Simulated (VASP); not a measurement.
# FeSb2 (Pnn2) in VASP: single point with r2SCAN

Aim: the single point of FeSb2 with r2SCAN.

All numbers are computed with VASP 6.6.1; they aren't measurements. Logs are shortened: lines on timing, memory, paths and dates and some standing lists are left out, and cuts for length are marked.

### Step 1. Starting point

The structure is orthorhombic, space group Pnn2 (No. 34). Conventional cell: a = 5.845 Å, b = 6.551 Å, c = 3.204 Å, α = 90.00°, β = 90.00°, γ = 90.00°. Fe (site symmetry 2) has 6 Sb at 2.58 to 2.62 Å as nearest neighbours. Sb (site symmetry 1) has 3 Fe at 2.58 to 2.62 Å and 1 Sb at 2.89 Å as nearest neighbours.

### Step 2. Single point, r2SCAN

Input file POSCAR:

```
FeSb2
1.0
    5.8451464200      0.0000000000      0.0000000000
    0.0000000000      6.5514382900      0.0000000000
    0.0000000000      0.0000000000      3.2040678000
Fe Sb
2 4
Direct
    0.0000000000      0.0000000000      0.0000000000
    0.5000000000      0.5000000000      0.5000000000
    0.1881000000      0.3565000000      0.0095000000
    0.8119000000      0.6435000000      0.0095000000
    0.3119000000      0.8565000000      0.5095000000
    0.6881000000      0.1435000000      0.5095000000
```

Input file INCAR.step1:

```
SYSTEM = FeSb2
  ALGO = Normal
  EDIFF = 1E-4
  ENCUT = 520
  GGA = PE
  ISMEAR = 1
  LASPH = .True.
  LCHARG = .False.
  LREAL = .False.
  LWAVE = .True.
  NBANDS = 27
  NELM = 100
  PREC = Accurate
  SIGMA = 0.0327
```

Input file INCAR.step2:

```
SYSTEM = FeSb2
  ALGO = Normal
  EDIFF = 1E-6
  ENCUT = 520
  ISIF = 2
  ISMEAR = 1
  ISTART = 1
  LASPH = .True.
  LCHARG = .True.
  LELF = .True.
  LMIXTAU = .True.
  LREAL = .False.
  LVHAR = .True.
  LWAVE = .False.
  METAGGA = R2SCAN
  NBANDS = 27
  NELM = 100
  PREC = Accurate
  SIGMA = 0.0327
```

Input file KPOINTS:

```
k-points
0
Gamma
  5 4 8
  0 0 0
```

Potentials or basis: VASP PAW PBE potentials, release 64 (Fe, Sb).

On the command line:

```bash
$ cat potpaw_PBE.64/Fe/POTCAR potpaw_PBE.64/Sb/POTCAR > POTCAR
$ cp INCAR.step1 INCAR
$ mpirun -np 1 vasp_std > vasp.out
$ cp INCAR.step2 INCAR
$ mpirun -np 1 vasp_std > vasp.out
```

OUTCAR:

```text
SYSTEM = FeSb2
   EDIFF = 1E-6
   ENCUT = 520
   ISIF = 2
   ISMEAR = 1
   ISTART = 1
   LASPH = .True.
   LREAL = .False.
   METAGGA = R2SCAN
   NELM = 100
   PREC = Accurate

 ion  position               nearest neighbor table
   1  0.000  0.000  0.000-   3 2.58   4 2.58   5 2.58   6 2.58   5 2.62   6 2.62
   2  0.500  0.500  0.500-   5 2.58   6 2.58   3 2.58   4 2.58   3 2.62   4 2.62
   3  0.188  0.356  0.010-   1 2.58   2 2.58   2 2.62   4 2.89   6 3.61   6 3.61   6 3.61   6 3.61
                             5 3.72   5 3.72   5 3.72   5 3.72
   4  0.812  0.644  0.010-   1 2.58   2 2.58   2 2.62   3 2.89   5 3.61   5 3.61   5 3.61   5 3.61
                             6 3.72   6 3.72   6 3.72   6 3.72
   5  0.312  0.856  0.510-   2 2.58   1 2.58   1 2.62   6 2.89   4 3.61   4 3.61   4 3.61   4 3.61
                             3 3.72   3 3.72   3 3.72   3 3.72
   6  0.688  0.144  0.510-   2 2.58   1 2.58   1 2.62   5 2.89   3 3.61   3 3.61   3 3.61   3 3.61
                             4 3.72   4 3.72   4 3.72   4 3.72

  LATTYP: Found a simple orthorhombic cell.
 ALAT       =     3.2040678000
 B/A-ratio  =     1.8242892426
 C/A-ratio  =     2.0447252365

  Lattice vectors:

 A1 = (   0.0000000000,   0.0000000000,   3.2040678000)
 A2 = (   5.8451464200,   0.0000000000,   0.0000000000)
 A3 = (   0.0000000000,   6.5514382900,   0.0000000000)

Analysis of symmetry for initial positions (statically):
=====================================================================
 Subroutine PRICEL returns:
 Original cell was already a primitive cell.

 Routine SETGRP: Setting up the symmetry group for a
 simple orthorhombic supercell.

 Subroutine GETGRP returns: Found  4 space group operations
 (whereof  2 operations were pure point group operations)
 out of a pool of  8 trial point group operations.

The static configuration has the point symmetry C_2 .
 The point group associated with its full space group is C_2v.

Analysis of symmetry for dynamics (positions and initial velocities):
=====================================================================
 Subroutine PRICEL returns:
 Original cell was already a primitive cell.

 Routine SETGRP: Setting up the symmetry group for a
 simple orthorhombic supercell.

 Subroutine GETGRP returns: Found  4 space group operations
 (whereof  2 operations were pure point group operations)
 out of a pool of  8 trial point group operations.

The dynamic configuration has the point symmetry C_2 .
 The point group associated with its full space group is C_2v.

 Subroutine INISYM returns: Found  4 space group operations
 (whereof  2 operations are pure point group operations),
 and found     1 'primitive' translations

----------------------------------------------------------------------------------------

                                     Primitive cell

  volume of cell :     122.6969

  direct lattice vectors                    reciprocal lattice vectors
     5.845146420  0.000000000  0.000000000     0.171082113  0.000000000  0.000000000
     0.000000000  6.551438290  0.000000000     0.000000000  0.152638238  0.000000000
     0.000000000  0.000000000  3.204067800     0.000000000  0.000000000  0.312103258

  length of vectors
     5.845146420  6.551438290  3.204067800     0.171082113  0.152638238  0.312103258

  position of ions in fractional coordinates (direct lattice)
     0.000000000  0.000000000  0.000000000
     0.500000000  0.500000000  0.500000000
     0.188100000  0.356500000  0.009500000
     0.811900000  0.643500000  0.009500000
     0.311900000  0.856500000  0.509500000
     0.688100000  0.143500000  0.509500000

  ion indices of the primitive-cell ions
   primitive index   ion index
                 1           1
                 2           2
                 3           3
                 4           4
                 5           5
                 6           6

----------------------------------------------------------------------------------------

 KPOINTS: k-points

Automatic generation of k-mesh.
 Grid dimensions read from file:
 generate k-points for:    5    4    8

 Generating k-lattice:

  Cartesian coordinates                     Fractional coordinates (reciprocal lattice)
     0.034216423  0.000000000  0.000000000     0.200000000  0.000000000  0.000000000
     0.000000000  0.038159560  0.000000000     0.000000000  0.250000000  0.000000000
     0.000000000  0.000000000  0.039012907     0.000000000  0.000000000  0.125000000

  Length of vectors
     0.034216423  0.038159560  0.039012907

  Shift w.r.t. Gamma in fractional coordinates (k-lattice)
     0.000000000  0.000000000  0.000000000

 Subroutine IBZKPT returns following result:
 ===========================================

 Found     45 irreducible k-points:

 Following reciprocal coordinates:
            Coordinates               Weight
  0.000000  0.000000  0.000000      1.000000
  0.200000  0.000000  0.000000      2.000000
  0.400000  0.000000  0.000000      2.000000
  0.000000  0.250000  0.000000      2.000000
  0.200000  0.250000  0.000000      4.000000
  0.400000  0.250000  0.000000      4.000000
[... 16 lines left out ...]
  0.200000  0.250000  0.250000      8.000000
  0.400000  0.250000  0.250000      8.000000
 [... further k-points ...]
   k-points           NKPTS =     45   k-points in BZ     NKDIM =     45   number of bands    NBANDS=     27
   number of dos      NEDOS =    301   number of ions     NIONS =      6
   total plane-waves  NPLWV =  57600
   dimension x,y,z NGX =    48 NGY =   50 NGZ =   24
   dimension x,y,z NGXF=    96 NGYF=  100 NGZF=   48
   ions per type =               2   4
   NGX,Y,Z   is equivalent  to a cutoff of  13.65, 12.69, 12.45 a.u.
   NGXF,Y,Z  is equivalent  to a cutoff of  27.30, 25.38, 24.91 a.u.
 SYSTEM =  FeSb2
   PREC   = accura    normal or accurate (medium, high low for compatibility)
   ISTART =      1    job   : 0-new  1-cont  2-samecut
   ICHARG =      0    charge: 1-file 2-atom 10-const
   ISPIN  =      1    spin polarized calculation?
   LNONCOLLINEAR =      F non collinear calculations
   LSORBIT =      F    spin-orbit coupling
   LASPH  =      T    aspherical Exc in radial PAW
   ENCUT  =  520.0 eV  38.22 Ry    6.18 a.u.  10.87 12.18  5.96*2*pi/ulx,y,z
   NELM   =    100;   NELMIN=  2; NELMDL=  0     # of ELM steps
   EDIFF  = 0.1E-05   stopping-criterion for ELM
   LREAL  =      F    real-space projection
   EDIFFG = 0.1E-04   stopping-criterion for IOM
   NSW    =      0    number of steps for IOM
   IBRION =     -1    ionic relax: 0-MD 1-quasi-New 2-CG
   NFREE  =      0    steps in history (QN), initial steepest desc. (CG)
   ISIF   =      2    stress and relaxation
   ISYM   =      2    0-nonsym 1-usesym 2-fastsym
   POTIM  = 0.5000    time-step for ionic-motion
   TEBEG  =    0.0;   TEEND  =   0.0 temperature during run
   PSTRESS=    0.0 pullay stress
   NELECT =      36.0000    total number of electrons
   NUPDOWN=      -1.0000    fix difference up-down
   EMIN   =  10.00;   EMAX   =-10.00  energy-range for DOS
   EFERMI =   0.00;   METHOD = LEGACY
   ISMEAR =     1;   SIGMA  =   0.03  broadening in eV -4-tet -1-fermi 0-gaus
   EFERMI_NEDOS =   21; number of points for ismear=-14 and -15
   IALGO  =     38    algorithm
   IMIX   =      4    mixing-type and parameters
     AMIX     =   0.40;   BMIX     =  1.00
     AMIX_MAG =   1.60;   BMIX_MAG =  1.00
  volume/ion in A,a.u.               =      20.45       138.00
  Fermi-wavevector in a.u.,A,eV,Ry     =   1.087838  2.055717 16.101033  1.183393
  Thomas-Fermi vector in A             =   2.224007
   LORBIT       =      0    0 simple, 1 ext, 2 COOP (PROOUT), +10 PAW based schemes
   METAGGA = R2SCAN    functional components
   LHFCALC =     F    Hartree Fock is set to
   AEXX    =    0.0000 exact exchange contribution
   IVDW    =     0    specifies the selected vdW correction
   LEPSILON=     F    determine dielectric tensor
   LRPA    =     F    only Hartree local field effects (RPA)
 non-spin polarized calculation
 Methfessel and Paxton  Order N= 1 SIGMA  =   0.03
  energy-cutoff  :      520.00
  volume of cell :      122.70
 maximum number of plane-waves:      3336
 NGX is ok and might be reduce to    48
   NGX = 21   NGY = 25   NGZ = 11

 number of electron      36.0000001 magnetization

 Free energy of the ion-electron system (eV)
  ---------------------------------------------------
  ext. energy  EPLUGINS =         0.00000000
  ---------------------------------------------------
  free energy    TOTEN  =      -130.72502302 eV

  energy without entropy =     -130.72504672  energy(sigma->0) =     -130.72503092

 E-fermi :   8.0633     XC(G=0): -11.5658

 val. band max:        8.0357912350   @ k =   0.4000   0.5000   0.5000
 cond. band min:       8.2263954119   @ k =   0.0000   0.0000   0.2500
 fundamental gap:      0.1906041769
 Fermi energy:         8.0633203569

 k-point     1 :       0.0000    0.0000    0.0000
  band No.  band energies     occupation
      1      -4.8684      2.00000
      2      -2.1256      2.00000
      3      -1.6837      2.00000
      4      -1.2408      2.00000
      5       2.1015      2.00000
      6       3.3301      2.00000
[... 19 lines left out ...]
     26      14.2753      0.00000
     27      14.6286      0.00000

 k-point     2 :       0.2000    0.0000    0.0000
  band No.  band energies     occupation
      1      -4.6900      2.00000
      2      -2.4561      2.00000
      3      -1.6187      2.00000
      4      -1.4552      2.00000
      5       2.7377      2.00000
      6       3.1010      2.00000
[... 19 lines left out ...]
     26      14.2146      0.00000
     27      14.3511      0.00000

 k-point     3 :       0.4000    0.0000    0.0000
  band No.  band energies     occupation
      1      -4.1659      2.00000
      2      -3.3479      2.00000
      3      -1.4941      2.00000
      4      -1.4635      2.00000
      5       2.2899      2.00000
      6       2.4743      2.00000
[... 19 lines left out ...]
     26      14.0157      0.00000
     27      14.1020      0.00000

 k-point     4 :       0.0000    0.2500    0.0000
  band No.  band energies     occupation
      1      -4.6505      2.00000
      2      -3.0434      2.00000
      3      -1.1431      2.00000
      4      -1.0931      2.00000
      5       2.2481      2.00000
      6       3.5705      2.00000
[... 19 lines left out ...]
     26      14.6457      0.00000
     27      15.6958      0.00000

 k-point     5 :       0.2000    0.2500    0.0000
  band No.  band energies     occupation
      1      -4.4755      2.00000
      2      -2.9626      2.00000
      3      -1.8228      2.00000
      4      -1.1490      2.00000
      5       2.7804      2.00000
      6       3.1766      2.00000
[... 19 lines left out ...]
     26      14.3674      0.00000
     27      14.8470      0.00000

 k-point     6 :       0.4000    0.2500    0.0000
  band No.  band energies     occupation
      1      -3.9670      2.00000
      2      -3.2337      2.00000
      3      -2.1550      2.00000
      4      -1.6594      2.00000
      5       2.8345      2.00000
      6       3.3943      2.00000
[... 444 lines left out ...]
      1      -3.2579      2.00000
      2      -2.5001      2.00000
      3      -0.6850      2.00000
      4      -0.6357      2.00000
      5       3.1981      2.00000
      6       3.3231      2.00000
[... 19 lines left out ...]
     26      12.0914      0.00000
     27      14.6631      0.00000

 k-point    22 :       0.0000    0.2500    0.2500
  band No.  band energies     occupation
      1      -3.7089      2.00000
      2      -2.1722      2.00000
      3      -0.3925      2.00000
      4      -0.3922      2.00000
      5       3.1674      2.00000
      6       4.4305      2.00000
[... 19 lines left out ...]
     26      12.6899      0.00000
     27      13.7414      0.00000

 k-point    23 :       0.2000    0.2500    0.2500
  band No.  band energies     occupation
      1      -3.5438      2.00000
      2      -2.1234      2.00000
      3      -0.9824      2.00000
      4      -0.3933      2.00000
      5       3.5503      2.00000
      6       3.9975      2.00000
[... 19 lines left out ...]
     26      12.9455      0.00000
     27      14.1809      0.00000

 k-point    24 :       0.4000    0.2500    0.2500
  band No.  band energies     occupation
      1      -3.0691      2.00000
      2      -2.4061      2.00000
      3      -1.2441      2.00000
      4      -0.8252      2.00000
      5       3.6074      2.00000
      6       4.0262      2.00000
[... 19 lines left out ...]
     26      12.3619      0.00000
     27      14.0179      0.00000

 [... further k-points ...]

------------------------ aborting loop because EDIFF is reached ----------------------------------------

  FORCE on cell =-STRESS in cart. coord.  units (eV):
  Direction    XX          YY          ZZ          XY          YZ          ZX
  --------------------------------------------------------------------------------------
  -------------------------------------------------------------------------------------
  Total       -2.6480524     -1.6469603     -3.2917081      0.0000000      0.0000000      0.0000000
  in kB      -34.5782821    -21.5060166    -42.9831417      0.0000000      0.0000000      0.0000000
  external PRESSURE =     -33.0224801 kB  Pullay stress =       0.0000000 kB

 VOLUME and BASIS-vectors are now :
 -----------------------------------------------------------------------------
  energy-cutoff  :      520.00
  volume of cell :      122.70
      direct lattice vectors                 reciprocal lattice vectors
     5.845146420  0.000000000  0.000000000     0.171082113  0.000000000  0.000000000
     0.000000000  6.551438290  0.000000000     0.000000000  0.152638238  0.000000000
     0.000000000  0.000000000  3.204067800     0.000000000  0.000000000  0.312103258

 POSITION                                       TOTAL-FORCE (eV/Angst)
 -----------------------------------------------------------------------------------
      0.00000      0.00000      0.00000         0.000000      0.000000      0.179122
      2.92257      3.27572      1.60203         0.000000      0.000000      0.179122
      1.09947      2.33559      0.03044         0.200512     -0.057189     -0.089561
      4.74567      4.21585      0.03044        -0.200512      0.057189     -0.089561
      1.82310      5.61131      1.63247        -0.200512     -0.057189     -0.089561
      4.02205      0.94013      1.63247         0.200512      0.057189     -0.089561
 -----------------------------------------------------------------------------------
    total drift:                               -0.000000     -0.000000      0.000044

  FREE ENERGIE OF THE ION-ELECTRON SYSTEM (eV)
  ---------------------------------------------------
  free  energy   TOTEN  =      -130.7250230183 eV

  energy  without entropy=     -130.7250467240  energy(sigma->0) =     -130.72503092
```

Wall time 7.1 min (1 thread of Intel Xeon Platinum 8559C (Emerald Rapids), shared host); peak memory 0.32 GiB.

Results:

| Quantity | Value |
| --- | --- |
| Free energy | -130.7250 eV |
| Pressure | -3.3 GPa |
| Largest force | 0.227 eV/Å |
| Band gap on the k mesh | 0.19 eV, indirect (least direct gap 0.42 eV) |

Forces on the atoms (eV/Å):
```
Fe   0.000  0.000  0.179
Fe   0.000  0.000  0.179
Sb   0.201 -0.057 -0.090
Sb  -0.201  0.057 -0.090
Sb  -0.201 -0.057 -0.090
Sb   0.201  0.057 -0.090
```

Stress tensor (GPa, compression positive):
```
-3.46  0.00  0.00
 0.00 -2.15  0.00
 0.00  0.00 -4.30
```

Caveat: the PAW data sets were made with another functional, which shifts forces and pressure a little; spin-orbit coupling is left out, which moves the levels of the heavy elements; an odd mesh through Γ misses points on the zone boundary, where band edges often lie. Spin polarisation is off, so any magnetic state and its effect on volume and gap are missing.
